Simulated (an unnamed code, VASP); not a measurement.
# KMnF3 in two plane-wave programs, part 2 of 2

Wanted: the spread between two codes on one cell, functional and k mesh. The cell is taken from a series of runs on this material, whose earlier steps may have relaxed, scaled, displaced or heated it; both programs get it as it stands.

VASP 6.6.1 and the unnamed code.

So far: The structure; the unnamed code: single point, PBEsol.

### 3. VASP: single point, PBEsol

Level of this step: VASP Kohn-Sham DFT of a periodic cell, PBEsol, VASP PAW PBE potentials, recommended, spin-polarised from an antiferromagnetic start; plane waves and PAW (Mn_pv, K_sv, F) (VASP).

The same cell, functional, mesh and smearing now go to VASP, with its own data sets.

Lines of VASP's logs that name or quote its potential files are left out.

Input file INCAR:

```
ALGO     = Normal         # electronic algorithm
EDIFF    = 1E-6           # SCF threshold, eV
ENCUT    = 520            # plane-wave cutoff, eV
GGA      = PS             # functional
ISIF     = 2              # what is computed and relaxed
ISMEAR   = 0              # smearing method
ISPIN    = 2              # spin polarisation
LASPH    = True           # aspherical terms in the spheres
LCHARG   = False          # write CHGCAR
LMAXMIX  = 4              # l up to which the mixer works
LORBIT   = 11             # projections on sites
LREAL    = False          # projectors in reciprocal space
LWAVE    = False          # write WAVECAR
MAGMOM   = 4 -4 0 0 0 0 0 0 0 0 # initial moments
NBANDS   = 58             # bands
NELM     = 150            # most SCF steps
PREC     = Accurate       # precision mode
SIGMA    = 0.02           # smearing width, eV
```

Input file POSCAR:

```
KMnF3
1.0
    0.0000000000      4.1893000000      4.1893000000
    4.1893000000      0.0000000000      4.1893000000
    4.1893000000      4.1893000000      0.0000000000
Mn K F
2 2 6
Direct
    0.0000000000      0.0000000000      0.0000000000
    0.5000000000      0.5000000000      0.5000000000
    0.2500000000      0.2500000000      0.2500000000
    0.7500000000      0.7500000000      0.7500000000
    0.7500000000      0.2500000000      0.2500000000
    0.2500000000      0.7500000000      0.2500000000
    0.2500000000      0.2500000000      0.7500000000
    0.2500000000      0.7500000000      0.7500000000
    0.7500000000      0.2500000000      0.7500000000
    0.7500000000      0.7500000000      0.2500000000
```

Input file KPOINTS:

```
k-points
0
Gamma
  5 5 5
```

The projector-augmented-wave data sets are Mn_pv, K_sv and F (PBE family, release 64).

Launch:

```bash
> mpirun -np 1 vasp_std > vasp.out
```

Numbers of over 12 decimals in the logs are rounded to 6 here.

Output:

```text
[banner, memory and clock lines left out]
POSCAR found type information on POSCAR MnK F
 POSCAR found :  3 types and      10 ions
|                                                                             |
|                                                                             |
|     You enforced a specific xc type in the INCAR file but a different       |
|     [... a line on the potential file left out ...]
|     I HOPE YOU KNOW WHAT YOU ARE DOING!                                     |
|                                                                             |

 LDA part: xc-table for (Slater+PW92), standard interpolation
 POSCAR, INCAR and KPOINTS ok, starting setup
 FFT: planning ... GRIDC
 FFT: planning ... GRID_SOFT
 FFT: planning ... GRID
 WAVECAR not read
 entering main loop
N       E                     dE             d eps       ncg     rms          rms(c)
DAV:   1     0.100569659745E+04    0.10057E+04   -0.46350E+04  2440   0.156E+03
DAV:   2     0.367995904376E+02   -0.96890E+03   -0.91443E+03  2448   0.468E+02
DAV:   3    -0.600198969761E+02   -0.96819E+02   -0.95815E+02  2844   0.157E+02
DAV:   4    -0.631382888952E+02   -0.31184E+01   -0.31031E+01  3232   0.248E+01
DAV:   5    -0.632576150738E+02   -0.11933E+00   -0.11925E+00  3608   0.368E+00    0.227E+01
DAV:   6    -0.586422914768E+02    0.46153E+01   -0.25877E+01  2968   0.278E+01    0.171E+01
DAV:   7    -0.586742985717E+02   -0.32007E-01   -0.18158E+00  2610   0.785E+00    0.117E+01
DAV:   8    -0.586222101579E+02    0.52088E-01   -0.22393E-01  2888   0.286E+00    0.559E+00
DAV:   9    -0.586506546782E+02   -0.28445E-01   -0.52417E-02  2768   0.168E+00    0.968E-01
DAV:  10    -0.586512174778E+02   -0.56280E-03   -0.18022E-02  3024   0.596E-01    0.184E-01
DAV:  11    -0.586517779619E+02   -0.56048E-03   -0.11141E-03  3440   0.187E-01    0.127E-01
DAV:  12    -0.586520530445E+02   -0.27508E-03   -0.29348E-04  2848   0.915E-02    0.478E-02
DAV:  13    -0.586520943418E+02   -0.41297E-04   -0.40526E-05  2736   0.381E-02    0.331E-02
DAV:  14    -0.586521002730E+02   -0.59312E-05   -0.88904E-06  2776   0.147E-02    0.113E-02
DAV:  15    -0.586521020726E+02   -0.17996E-05   -0.12846E-06  1952   0.783E-03    0.255E-03
DAV:  16    -0.586521021355E+02   -0.62852E-07   -0.40319E-07  1816   0.362E-03
   1 F= -.58652102E+02 E0= -.58652102E+02  d E =-.127521E-32  mag=     0.0000
```

OUTCAR, selected parts (step 3):

```text
 ion  position               nearest neighbor table
   1  0.000  0.000  0.000-   5 2.09   6 2.09   7 2.09   8 2.09   9 2.09  10 2.09
   2  0.500  0.500  0.500-   5 2.09   6 2.09   7 2.09   8 2.09   9 2.09  10 2.09
   3  0.250  0.250  0.250-
   4  0.750  0.750  0.750-
   5  0.750  0.250  0.250-   1 2.09   2 2.09
   6  0.250  0.750  0.250-   1 2.09   2 2.09
   7  0.250  0.250  0.750-   1 2.09   2 2.09
   8  0.250  0.750  0.750-   1 2.09   2 2.09
   9  0.750  0.250  0.750-   1 2.09   2 2.09
  10  0.750  0.750  0.250-   1 2.09   2 2.09

   2 primitive cells build up your supercell.

   2 primitive cells build up your supercell.

   2 primitive cells build up your supercell.

The overall configuration has the point symmetry O_h .

----------------------------------------------------------------------------------------

  volume of cell :      73.5232

  direct lattice vectors                    reciprocal lattice vectors
    -4.189300000  0.000000000  0.000000000    -0.238703363  0.000000000  0.000000000
     0.000000000  0.000000000  4.189300000     0.000000000  0.000000000  0.238703363
     0.000000000  4.189300000  0.000000000     0.000000000  0.238703363  0.000000000

 k-point     8 :       0.4000    0.4000    0.0000
  band No.  band energies     occupation
      1     -47.0476      1.00000
      2     -47.0476      1.00000
      3     -47.0476      1.00000
      4     -42.2446      1.00000
      5     -42.2446      1.00000
      6     -42.2446      1.00000
      7     -27.5078      1.00000
      8     -27.4965      1.00000
      9     -21.3788      1.00000
     10     -21.1903      1.00000
     11     -21.1114      1.00000
     12     -21.1114      1.00000
     13     -21.0980      1.00000
     14     -21.0477      1.00000
     15     -11.1244      1.00000
     16     -11.1244      1.00000
     17     -11.0727      1.00000
     18     -11.0348      1.00000
     19     -11.0348      1.00000
     20     -11.0220      1.00000
     21      -4.9094      1.00000
     22      -4.3820      1.00000
     23      -3.9969      1.00000
     24      -3.8311      1.00000
     25      -3.7508      1.00000
     26      -3.7508      1.00000
     27      -3.5152      1.00000
     28      -3.0516      1.00000
     29      -3.0516      1.00000
     30      -2.9583      1.00000
     31      -2.6824      1.00000
     32      -2.6824      1.00000
     33      -2.4907      1.00000
     34      -2.4191      1.00000
     35      -2.4191      1.00000
     36      -2.2784      1.00000
     37      -2.2784      1.00000
     38      -1.8328      1.00000
     39       0.7747      1.00000
     40       0.9315      1.00000
     41       0.9315      1.00000
     42       1.8690      1.00000
     43       1.9524      1.00000
     44       5.0038      0.00000
     45       5.0124      0.00000
     46       5.0124      0.00000
     47       5.4752      0.00000
     48       6.3135      0.00000
     49       6.7876      0.00000
     50       8.2043      0.00000
     51       8.4569      0.00000
     52       8.8241      0.00000
     53       9.3070      0.00000
     54       9.3143      0.00000
     55       9.3143      0.00000

 k-point     9 :      -0.4000    0.4000    0.0000
  band No.  band energies     occupation
      1     -47.0476      1.00000
      2     -47.0476      1.00000
      3     -47.0476      1.00000
      4     -42.2446      1.00000
      5     -42.2446      1.00000
      6     -42.2446      1.00000
      7     -27.5048      1.00000
      8     -27.4990      1.00000
      9     -21.3420      1.00000
     10     -21.2448      1.00000
     11     -21.1066      1.00000
     12     -21.1056      1.00000
     13     -21.0902      1.00000
     14     -21.0523      1.00000
     15     -11.1130      1.00000
     16     -11.1012      1.00000
     17     -11.0827      1.00000
     18     -11.0458      1.00000
     19     -11.0318      1.00000
     20     -11.0103      1.00000
     21      -4.7792      1.00000
     22      -4.4904      1.00000
     23      -3.9927      1.00000
     24      -3.7711      1.00000
     25      -3.7564      1.00000
     26      -3.7028      1.00000
     27      -3.5283      1.00000
     28      -3.2560      1.00000
     29      -3.0030      1.00000
     30      -2.7691      1.00000
     31      -2.7566      1.00000
     32      -2.6082      1.00000
     33      -2.5717      1.00000
     34      -2.5171      1.00000
     35      -2.4684      1.00000
     36      -2.3143      1.00000
     37      -2.2909      1.00000
     38      -1.8990      1.00000
     39       0.8106      1.00000
     40       0.9282      1.00000
     41       0.9341      1.00000
     42       1.8571      1.00000
     43       2.0093      1.00000
     44       4.9985      0.00000
     45       5.0146      0.00000
     46       5.0175      0.00000
     47       5.5604      0.00000
     48       6.2171      0.00000
     49       7.5481      0.00000
     50       7.8347      0.00000
     51       8.0252      0.00000
     52       8.8892      0.00000
     53       9.0693      0.00000
     54       9.4918      0.00000
     55       9.7901      0.00000

 k-point    10 :      -0.4000    0.4000    0.2000
  band No.  band energies     occupation
      1     -47.0476      1.00000
      2     -47.0476      1.00000
      3     -47.0476      1.00000
      4     -42.2446      1.00000
      5     -42.2446      1.00000
      6     -42.2446      1.00000
      7     -27.5045      1.00000
      8     -27.4997      1.00000
      9     -21.3340      1.00000
     10     -21.2616      1.00000
     11     -21.1090      1.00000
     12     -21.1003      1.00000
     13     -21.0751      1.00000
     14     -21.0590      1.00000
     15     -11.1085      1.00000
     16     -11.0940      1.00000
     17     -11.0894      1.00000
     18     -11.0592      1.00000
     19     -11.0265      1.00000
     20     -11.0255      1.00000
     21      -4.7268      1.00000
     22      -4.5064      1.00000
     23      -3.9897      1.00000
     24      -3.8010      1.00000
     25      -3.6870      1.00000
     26      -3.6446      1.00000
     27      -3.6114      1.00000
     28      -3.3878      1.00000
     29      -3.0524      1.00000
     30      -2.8191      1.00000
     31      -2.7195      1.00000
     32      -2.6626      1.00000
     33      -2.4547      1.00000
     34      -2.4400      1.00000
     35      -2.4317      1.00000
     36      -2.3665      1.00000
     37      -2.1488      1.00000
     38      -1.9727      1.00000
     39       0.8426      1.00000
     40       0.8905      1.00000
     41       0.9316      1.00000
     42       1.8930      1.00000
     43       2.0591      1.00000
     44       4.9954      0.00000
     45       4.9975      0.00000
     46       5.0143      0.00000
     47       5.6639      0.00000
     48       6.1334      0.00000
     49       7.0936      0.00000
     50       8.0983      0.00000
     51       8.2592      0.00000
     52       8.4749      0.00000
     53       9.1123      0.00000
     54       9.5668      0.00000
     55       9.6437      0.00000
 [bands above 55 left out]

------------------------ aborting loop because EDIFF is reached ----------------------------------------

  FORCE on cell =-STRESS in cart. coord.  units (eV):
  Direction    XX          YY          ZZ          XY          YZ          ZX
  --------------------------------------------------------------------------------------
  augment   318.76374   318.76374   318.76374    -0.00021    -0.00021    -0.00021
  -------------------------------------------------------------------------------------
  Total       -1.0945498     -1.0945498     -1.0945498     -0.0000000     -0.0000000      0.0000000
  in kB      -11.9259154    -11.9259154    -11.9259154     -0.0000000     -0.0000000      0.0000000
  external PRESSURE =     -11.9259154 kB  Pullay stress =       0.0000000 kB

 VOLUME and BASIS-vectors are now :
 -----------------------------------------------------------------------------
  energy-cutoff  :      520.00
  volume of cell :      147.05
      direct lattice vectors                 reciprocal lattice vectors
     0.000000000  4.189300000  4.189300000    -0.119351682  0.119351682  0.119351682
     4.189300000  0.000000000  4.189300000     0.119351682 -0.119351682  0.119351682
     4.189300000  4.189300000  0.000000000     0.119351682  0.119351682 -0.119351682

 POSITION                                       TOTAL-FORCE (eV/Angst)
 -----------------------------------------------------------------------------------
      0.00000      0.00000      0.00000         0.000000     -0.000000     -0.000000
      4.18930      4.18930      4.18930        -0.000000     -0.000000     -0.000000
      2.09465      2.09465      2.09465        -0.000000      0.000000     -0.000000
      6.28395      6.28395      6.28395         0.000000      0.000000      0.000000
      2.09465      4.18930      4.18930        -0.000000     -0.000000      0.000000
      4.18930      2.09465      4.18930        -0.000000     -0.000000     -0.000000
      4.18930      4.18930      2.09465         0.000000      0.000000      0.000000
      6.28395      4.18930      4.18930        -0.000000     -0.000000      0.000000
      4.18930      6.28395      4.18930         0.000000     -0.000000     -0.000000
      4.18930      4.18930      6.28395        -0.000000      0.000000      0.000000
 -----------------------------------------------------------------------------------
    total drift:                                0.000000     -0.000000     -0.000000

  FREE ENERGIE OF THE ION-ELECTRON SYSTEM (eV)
  ---------------------------------------------------
  free  energy   TOTEN  =       -58.6521021355 eV

  energy  without entropy=      -58.6521021355  energy(sigma->0) =      -58.65210214

 total charge
# of ion       s       p       d       tot
------------------------------------------
    1        0.176   6.166   4.989  11.331
    2        0.176   6.166   4.989  11.331
    3        1.951   5.568   0.019   7.538
    4        1.951   5.568   0.019   7.538
    5        1.731   4.346   0.000   6.077
    6        1.731   4.346   0.000   6.077
    7        1.731   4.346   0.000   6.077
    8        1.731   4.346   0.000   6.077
    9        1.731   4.346   0.000   6.077
   10        1.731   4.346   0.000   6.077
--------------------------------------------------
tot         14.643  49.542  10.016  74.201

 magnetization (x)
# of ion       s       p       d       tot
------------------------------------------
    1        0.012   0.015   4.449   4.476
    2       -0.012  -0.015  -4.449  -4.476
    3        0.000   0.000   0.000   0.000
    4        0.000   0.000   0.000   0.000
    5        0.000   0.000   0.000   0.000
    6        0.000   0.000   0.000   0.000
    7        0.000   0.000   0.000   0.000
    8        0.000   0.000   0.000   0.000
    9        0.000   0.000   0.000   0.000
   10        0.000   0.000   0.000   0.000
--------------------------------------------------
tot          0.000   0.000   0.000   0.000
```

The magnetic state follows from one typed start and may not be the lowest.

### 4. Side by side

Known differences besides the potentials themselves: the data sets hold 90 valence electrons in the unnamed code (on its PAW soft_1 files) and 86 in VASP; the cutoff is 420 eV in the unnamed code and 520 eV in VASP; the unnamed code makes its cores anew for this functional, VASP keeps those of its PBE data sets; site moments are counted in spheres of each program's own size. Total energies have different zeros and are not compared.

Both answers:

```tsv
quantity	unnamed code	VASP	difference
gap on the k mesh (eV)	2.306	2.332	-0.025
moment on Mn1 (μB)	4.08	4.48	-0.39
moment on Mn2 (μB)	-4.08	-4.48	+0.39
```

A gap on the mesh is an upper bound, since the band edges may lie between its points.

### 5. Summary of results

```
difference in gap on the k mesh (single point, PBEsol) : -0.025 eV
```

What this shows: The difference in gap on the k mesh is -0.025 eV (single point, PBEsol), within the 0.08 eV picked in this series as the mark of a large difference. The data sets hold unlike numbers of valence electrons (90 in the unnamed code and 86 in VASP), so part of the differences may come from the potentials. Such differences can come from data sets, numerical settings and the points named under the comparisons, not from the functional's error against experiment.

[Lines on the potential files, build, host, timing and source positions are cut from VASP's logs without a mark.]

[Logs are printed without paths, hosts, clocks, repeated set-up lines and the standing remarks that a program may print on its own settings, such as how far it seeks lower states.]

[Hosts, paths, dates, database ids (printed as entryN), source tags and the programs' standing remarks are cut or masked in the printed files.]

[VASP runs that did not converge can be left out without a line of their own.]
